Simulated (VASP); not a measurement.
# Ta4Au3 in VASP: a series of runs

One slab, Ta4Au3, is run at these levels: PBE; tasks: relaxation of the atoms.

All numbers are computed with VASP 6.6.1; they aren't measurements. Logs are shortened: lines on timing, memory, paths and dates and some standing lists are left out, and cuts for length are marked.

**1. The slab as given**

The cell holds a slab with vacuum, 7 atoms: a = 2.914 Å, b = 2.914 Å, c = 27.296 Å, α = 90.00°, β = 90.00°, γ = 90.00°.

**2. Relaxation of the atoms, PBE**

INCAR reads:

```
PREC = Accurate
ENCUT = 600
EDIFF = 1E-7
ISMEAR = -1
SIGMA = 0.05
LREAL = False
LASPH = True
NELM = 60
ALGO = Normal
ISIF = 2
LWAVE = False
LCHARG = False
LDIPOL = True
IDIPOL = 3
DIPOL = 0.5 0.5 0.500
GGA = PE
IBRION = 2
NSW = 40
EDIFFG = -0.01
```

KPOINTS reads:

```
regular mesh
0
Gamma
  7 7 1
```

POSCAR reads:

```
Ta4Au3
1.0
    2.9136429400      0.0000000000      0.0000000000
    0.0000000000      2.9136429400      0.0000000000
    0.0000000000      0.0000000000     27.2959694400
Ta Au
4 3
Selective dynamics
Direct
    0.5000000000      0.5000000000      0.2747658410  F F F
    0.5000000000      0.5000000000      0.4249219470  F F F
    0.5000000000      0.5000000000      0.5750780530  T T T
    0.5000000000      0.5000000000      0.7252341590  T T T
    0.0000000000      0.0000000000      0.3498438940  F F F
    0.0000000000      0.0000000000      0.5000000000  T T T
    0.0000000000      0.0000000000      0.6501561060  T T T
```

Potentials or basis: VASP PAW PBE potentials, release 64 (Ta_sv_GW, Au_sv_GW).

Launch:

```sh
cat potpaw_PBE.64/Ta_sv_GW/POTCAR potpaw_PBE.64/Au_sv_GW/POTCAR > POTCAR
mpirun -np 1 vasp_std > vasp.out
```

OUTCAR:

```text
PREC = Accurate
   ENCUT = 600
   EDIFF = 1E-7
   ISMEAR = -1
   LREAL = False
   LASPH = True
   NELM = 60
   ISIF = 2
   GGA = PE
   IBRION = 2
   NSW = 40
   EDIFFG = -0.01

 ion  position               nearest neighbor table
   1  0.500  0.500  0.275-   5 2.91   5 2.91   5 2.91   5 2.91
   2  0.500  0.500  0.425-   5 2.91   6 2.91   5 2.91   6 2.91   5 2.91   6 2.91   5 2.91   6 2.91

   3  0.500  0.500  0.575-   6 2.91   7 2.91   6 2.91   7 2.91   6 2.91   7 2.91   6 2.91   7 2.91

   4  0.500  0.500  0.725-   7 2.91   7 2.91   7 2.91   7 2.91
   5  0.000  0.000  0.350-   2 2.91   2 2.91   2 2.91   2 2.91   1 2.91   1 2.91   1 2.91   1 2.91

   6  0.000  0.000  0.500-   2 2.91   3 2.91   2 2.91   3 2.91   2 2.91   3 2.91   2 2.91   3 2.91

   7  0.000  0.000  0.650-   3 2.91   3 2.91   3 2.91   3 2.91   4 2.91   4 2.91   4 2.91   4 2.91

  LATTYP: Found a simple tetragonal cell.
 ALAT       =     2.9136429400
 C/A-ratio  =     9.3683303006

  Lattice vectors:

 A1 = (   2.9136429400,   0.0000000000,   0.0000000000)
 A2 = (   0.0000000000,   2.9136429400,   0.0000000000)
 A3 = (   0.0000000000,   0.0000000000,  27.2959694400)

Analysis of symmetry for initial positions (statically):
=====================================================================
 Subroutine PRICEL returns:
 Original cell was already a primitive cell.

 Routine SETGRP: Setting up the symmetry group for a
 simple tetragonal supercell.

 Subroutine GETGRP returns: Found 16 space group operations
 (whereof 16 operations were pure point group operations)
 out of a pool of 16 trial point group operations.

The static configuration has the point symmetry D_4h.

Analysis of symmetry for dynamics (positions and initial velocities):
=====================================================================
 Subroutine PRICEL returns:
 Original cell was already a primitive cell.

 Routine SETGRP: Setting up the symmetry group for a
 simple tetragonal supercell.

 Subroutine GETGRP returns: Found 16 space group operations
 (whereof 16 operations were pure point group operations)
 out of a pool of 16 trial point group operations.

The dynamic configuration has the point symmetry D_4h.

Analysis of constrained symmetry for selective dynamics:
=====================================================================
 Subroutine PRICEL returns:
 Original cell was already a primitive cell.

 Routine SETGRP: Setting up the symmetry group for a
 simple tetragonal supercell.

 Subroutine GETGRP returns: Found  8 space group operations
 (whereof  8 operations were pure point group operations)
 out of a pool of 16 trial point group operations.

The constrained configuration has the point symmetry C_4v.

 Subroutine INISYM returns: Found  8 space group operations
 (whereof  8 operations are pure point group operations),
 and found     1 'primitive' translations

----------------------------------------------------------------------------------------

                                     Primitive cell

  volume of cell :     231.7241

  direct lattice vectors                    reciprocal lattice vectors
     2.913642940  0.000000000  0.000000000     0.343212954  0.000000000  0.000000000
     0.000000000  2.913642940  0.000000000     0.000000000  0.343212954  0.000000000
     0.000000000  0.000000000 27.295969440     0.000000000  0.000000000  0.036635445

  length of vectors
     2.913642940  2.913642940 27.295969440     0.343212954  0.343212954  0.036635445

  position of ions in fractional coordinates (direct lattice)
     0.500000000  0.500000000  0.274765841
     0.500000000  0.500000000  0.424921947
     0.500000000  0.500000000  0.575078053
     0.500000000  0.500000000  0.725234159
     0.000000000  0.000000000  0.349843894
     0.000000000  0.000000000  0.500000000
     0.000000000  0.000000000  0.650156106

[... 42 lines left out ...]
  0.142857  0.142857  0.000000      4.000000
  0.285714  0.142857  0.000000      8.000000
  0.428571  0.142857  0.000000      8.000000
  0.285714  0.285714  0.000000      4.000000
  0.428571  0.285714  0.000000      8.000000
  0.428571  0.428571  0.000000      4.000000
   k-points           NKPTS =     10   k-points in BZ     NKDIM =     10   number of bands    NBANDS=     65
   number of dos      NEDOS =    301   number of ions     NIONS =      7
   total plane-waves  NPLWV = 129024
   dimension x,y,z NGX =    24 NGY =   24 NGZ =  224
   dimension x,y,z NGXF=    48 NGYF=   48 NGZF=  448
   ions per type =               4   3
   NGX,Y,Z   is equivalent  to a cutoff of  13.69, 13.69, 13.64 a.u.
   NGXF,Y,Z  is equivalent  to a cutoff of  27.39, 27.39, 27.29 a.u.
 SYSTEM =  unknown system
   PREC   = accura    normal or accurate (medium, high low for compatibility)
   ISTART =      0    job   : 0-new  1-cont  2-samecut
   ICHARG =      2    charge: 1-file 2-atom 10-const
   ISPIN  =      1    spin polarized calculation?
   LNONCOLLINEAR =      F non collinear calculations
   LSORBIT =      F    spin-orbit coupling
   LASPH  =      T    aspherical Exc in radial PAW
   ENCUT  =  600.0 eV  44.10 Ry    6.64 a.u.   5.82  5.82 54.52*2*pi/ulx,y,z
   NELM   =     60;   NELMIN=  2; NELMDL= -5     # of ELM steps
   EDIFF  = 0.1E-06   stopping-criterion for ELM
   LREAL  =      F    real-space projection
   EDIFFG = -.1E-01   stopping-criterion for IOM
   NSW    =     40    number of steps for IOM
   IBRION =      2    ionic relax: 0-MD 1-quasi-New 2-CG
   NFREE  =      1    steps in history (QN), initial steepest desc. (CG)
   ISIF   =      2    stress and relaxation
   ISYM   =      2    0-nonsym 1-usesym 2-fastsym
   POTIM  = 0.5000    time-step for ionic-motion
   TEBEG  =    0.0;   TEEND  =   0.0 temperature during run
   PSTRESS=    0.0 pullay stress
   NELECT =     109.0000    total number of electrons
   NUPDOWN=      -1.0000    fix difference up-down
   EMIN   =  10.00;   EMAX   =-10.00  energy-range for DOS
   EFERMI =   0.00;   METHOD = LEGACY
   ISMEAR =    -1;   SIGMA  =   0.05  broadening in eV -4-tet -1-fermi 0-gaus
   EFERMI_NEDOS =   21; number of points for ismear=-14 and -15
   IALGO  =     38    algorithm
   IMIX   =      4    mixing-type and parameters
     AMIX     =   0.40;   BMIX     =  1.00
     AMIX_MAG =   1.60;   BMIX_MAG =  1.00
  volume/ion in A,a.u.               =      33.10       223.39
  Fermi-wavevector in a.u.,A,eV,Ry     =   1.273190  2.405981 22.055223  1.621013
  Thomas-Fermi vector in A             =   2.406027
   LORBIT       =      0    0 simple, 1 ext, 2 COOP (PROOUT), +10 PAW based schemes
   GGA     = PE    functional components
   LHFCALC =     F    Hartree Fock is set to
   AEXX    =    0.0000 exact exchange contribution
   IVDW    =     0    specifies the selected vdW correction
   LEPSILON=     F    determine dielectric tensor
   LRPA    =     F    only Hartree local field effects (RPA)
 conjugate gradient relaxation of ions
 non-spin polarized calculation
  energy-cutoff  :      600.00
  volume of cell :      231.72
 maximum number of plane-waves:      7782
 NGX is ok and might be reduce to    24
   NGX = 11   NGY = 11   NGZ =109

--------------------------------------- Ionic step        1  -------------------------------------------

 number of electron     109.0000008 magnetization

 Free energy of the ion-electron system (eV)
  ---------------------------------------------------
  ext. energy  EPLUGINS =         0.00000000
  ---------------------------------------------------
  free energy    TOTEN  =       -61.89685728 eV

  energy without entropy =      -61.82855117  energy(sigma->0) =      -61.86270423

------------------------ aborting loop EDIFF was not reached (unconverged)  ----------------------------

  FORCE on cell =-STRESS in cart. coord.  units (eV):
  Direction    XX          YY          ZZ          XY          YZ          ZX
  --------------------------------------------------------------------------------------
  -------------------------------------------------------------------------------------
  Total       -3.9253589     -3.9253589      0.9042336      0.0000000     -0.0000000      0.0000000
  in kB      -27.1405577    -27.1405577      6.2520151      0.0000000     -0.0000000      0.0000000
  external PRESSURE =     -16.0097001 kB  Pullay stress =       0.0000000 kB
[... 104 lines left out ...]
  FREE ENERGIE OF THE ION-ELECTRON SYSTEM (eV)
  ---------------------------------------------------
  free  energy   TOTEN  =       -61.8975149658 eV

  energy  without entropy=      -61.8292312459  energy(sigma->0) =      -61.86337311

[... ionic steps 4 to 7 ...]

--------------------------------------- Ionic step        8  -------------------------------------------

 number of electron     109.0000006 magnetization

------------------------ aborting loop because EDIFF is reached ----------------------------------------
[... 71 lines left out ...]
  FREE ENERGIE OF THE ION-ELECTRON SYSTEM (eV)
  ---------------------------------------------------
  free  energy   TOTEN  =       -61.9004688304 eV

  energy  without entropy=      -61.8308627550  energy(sigma->0) =      -61.86566579

 dipolmoment           0.000000      0.000000     -0.000072 electrons x Angstroem

--------------------------------------- Ionic step       10  -------------------------------------------

 number of electron     109.0000003 magnetization

 dipolmoment           0.000000      0.000000      0.000049 electrons x Angstroem

 Free energy of the ion-electron system (eV)
  ---------------------------------------------------
  ext. energy  EPLUGINS =         0.00000000
  ---------------------------------------------------
  free energy    TOTEN  =       -61.90047333 eV

  energy without entropy =      -61.83086890  energy(sigma->0) =      -61.86567111

 E-fermi :   3.3621     XC(G=0):  -7.8270

 val. band max:        3.3478141809   @ k =   0.1429   0.0000   0.0000
 cond. band min:       3.3794855382   @ k =   0.1429   0.0000   0.0000
 fundamental gap:      0.0316713573
 Fermi energy:         3.3621367463

 k-point     1 :       0.0000    0.0000    0.0000
  band No.  band energies     occupation
      1    -103.1876      2.00000
      2    -103.1664      2.00000
      3    -103.0645      2.00000
      4     -64.8476      2.00000
      5     -64.8472      2.00000
      6     -64.7787      2.00000
[... 669 lines left out ...]
     64       7.6283      0.00000
     65       8.2426      0.00000

------------------------ aborting loop because EDIFF is reached ----------------------------------------

 vacuum level on the upper side and lower side of the slab       (xc-potential included)        -0.128        -0.130

  FORCE on cell =-STRESS in cart. coord.  units (eV):
  Direction    XX          YY          ZZ          XY          YZ          ZX
  --------------------------------------------------------------------------------------
  -------------------------------------------------------------------------------------
  Total       -4.4601631     -4.4601631      0.1501568      0.0000000      0.0000000      0.0000000
  in kB      -30.8382794    -30.8382794      1.0382082      0.0000000      0.0000000      0.0000000
  external PRESSURE =     -20.2127835 kB  Pullay stress =       0.0000000 kB
[... 22 lines left out ...]
  FREE ENERGIE OF THE ION-ELECTRON SYSTEM (eV)
  ---------------------------------------------------
  free  energy   TOTEN  =       -61.9004733310 eV

  energy  without entropy=      -61.8308688961  energy(sigma->0) =      -61.86567111

 reached required accuracy - stopping structural energy minimisation

 vacuum level on the upper side and lower side of the slab         8.058         8.056
```

Run time: 43 min. Hardware: 1 thread of Intel Xeon 6975P-C (Granite Rapids), shared host; peak memory 0.51 GiB.

Results:

```
Free energy               : -61.9005 eV
Energy gained by relaxing : 0.5 meV/atom
Ionic steps               : 10
Band gap on the k mesh    : none (metal or under the smearing width)
```

Step by step:
```csv
step,energy change (eV),largest force (eV/Å),pressure (GPa)
1,0.0000,0.0993,-1.60
2,-0.0002,0.1027,-1.59
3,-0.0007,0.1013,-1.60
4,-0.0010,0.1021,-1.63
5,-0.0018,0.1018,-1.69
6,-0.0028,0.1000,-1.83
7,-0.0025,0.1082,-2.10
8,-0.0030,0.0999,-1.95
9,-0.0036,0.1104,-2.02
10,-0.0036,0.1074,-2.02
```

Final structure:
```cif
data_structure
_symmetry_space_group_name_H-M 'P 1'
_symmetry_Int_Tables_number 1
_cell_length_a 2.9136
_cell_length_b 2.9136
_cell_length_c 27.2960
_cell_angle_alpha 90.000
_cell_angle_beta 90.000
_cell_angle_gamma 90.000
_cell_volume 231.72
loop_
_atom_site_label
_atom_site_type_symbol
_atom_site_fract_x
_atom_site_fract_y
_atom_site_fract_z
_atom_site_occupancy
Ta1 Ta 0.50000 0.50000 0.27477 1
Ta2 Ta 0.50000 0.50000 0.42492 1
Ta3 Ta 0.50000 0.50000 0.57646 1
Ta4 Ta 0.50000 0.50000 0.72736 1
Au1 Au 0.00000 0.00000 0.34984 1
Au2 Au 0.00000 0.00000 0.50070 1
Au3 Au 0.00000 0.00000 0.65230 1
```

Levels at points of the mesh, in eV from the Fermi level:
```tsv
k point	band 51	band 52	band 53	band 54	band 55	band 56	band 57	band 58	band 59	band 60
(0.00, 0.00, 0.00)	-1.89	-1.68	-1.53	-0.84	-0.18	-0.16	0.53	1.05	1.47	2.20
```

**3. Relaxation of the atoms, PBE**

INCAR is that of step 2.

KPOINTS is that of step 2.

POSCAR is that of step 2.

Potentials or basis: VASP PAW PBE potentials, release 64 (Ta_pv, Au).

Launch:

```sh
cat potpaw_PBE.64/Ta_pv/POTCAR potpaw_PBE.64/Au/POTCAR > POTCAR
mpirun -np 1 vasp_std > vasp.out
```

Wall time 15 min (1 thread of Intel Xeon 6975P-C (Granite Rapids), shared host); peak memory 0.43 GiB.

The run converged. Its results:

| Property | Result |
| --- | --- |
| Free energy | -53.7541 eV |
| Energy gained by relaxing | 0.5 meV/atom |
| Ionic steps | 9 |
| Band gap on the k mesh | none (metal or under the smearing width) |

The path:
| step | energy change (eV) | largest force (eV/Å) | pressure (GPa) |
| --- | --- | --- | --- |
| 1 | 0.0000 | 0.1037 | -1.51 |
| 2 | -0.0005 | 0.1034 | -1.52 |
| 3 | -0.0009 | 0.1029 | -1.54 |
| 4 | -0.0013 | 0.1028 | -1.57 |
| 5 | -0.0021 | 0.1025 | -1.64 |
| 6 | -0.0030 | 0.1018 | -1.78 |
| 7 | -0.0023 | 0.1219 | -2.06 |
| 8 | -0.0031 | 0.1015 | -1.87 |
| 9 | -0.0037 | 0.1066 | -1.94 |

Final structure:
```
Ta Au
1.0
     2.91364    0.00000    0.00000
     0.00000    2.91364    0.00000
     0.00000    0.00000   27.29597
Ta Au
4 3
Direct
  0.50000 0.50000 0.27477
  0.50000 0.50000 0.42492
  0.50000 0.50000 0.57643
  0.50000 0.50000 0.72730
  0.00000 0.00000 0.34984
  0.00000 0.00000 0.50072
  0.00000 0.00000 0.65225
```

Levels at points of the mesh, in eV from the Fermi level:
```
           k point  band 37  band 38  band 39  band 40  band 41  band 42
(0.00, 0.00, 0.00)    -1.52    -0.84    -0.18    -0.16     0.53     1.05
```
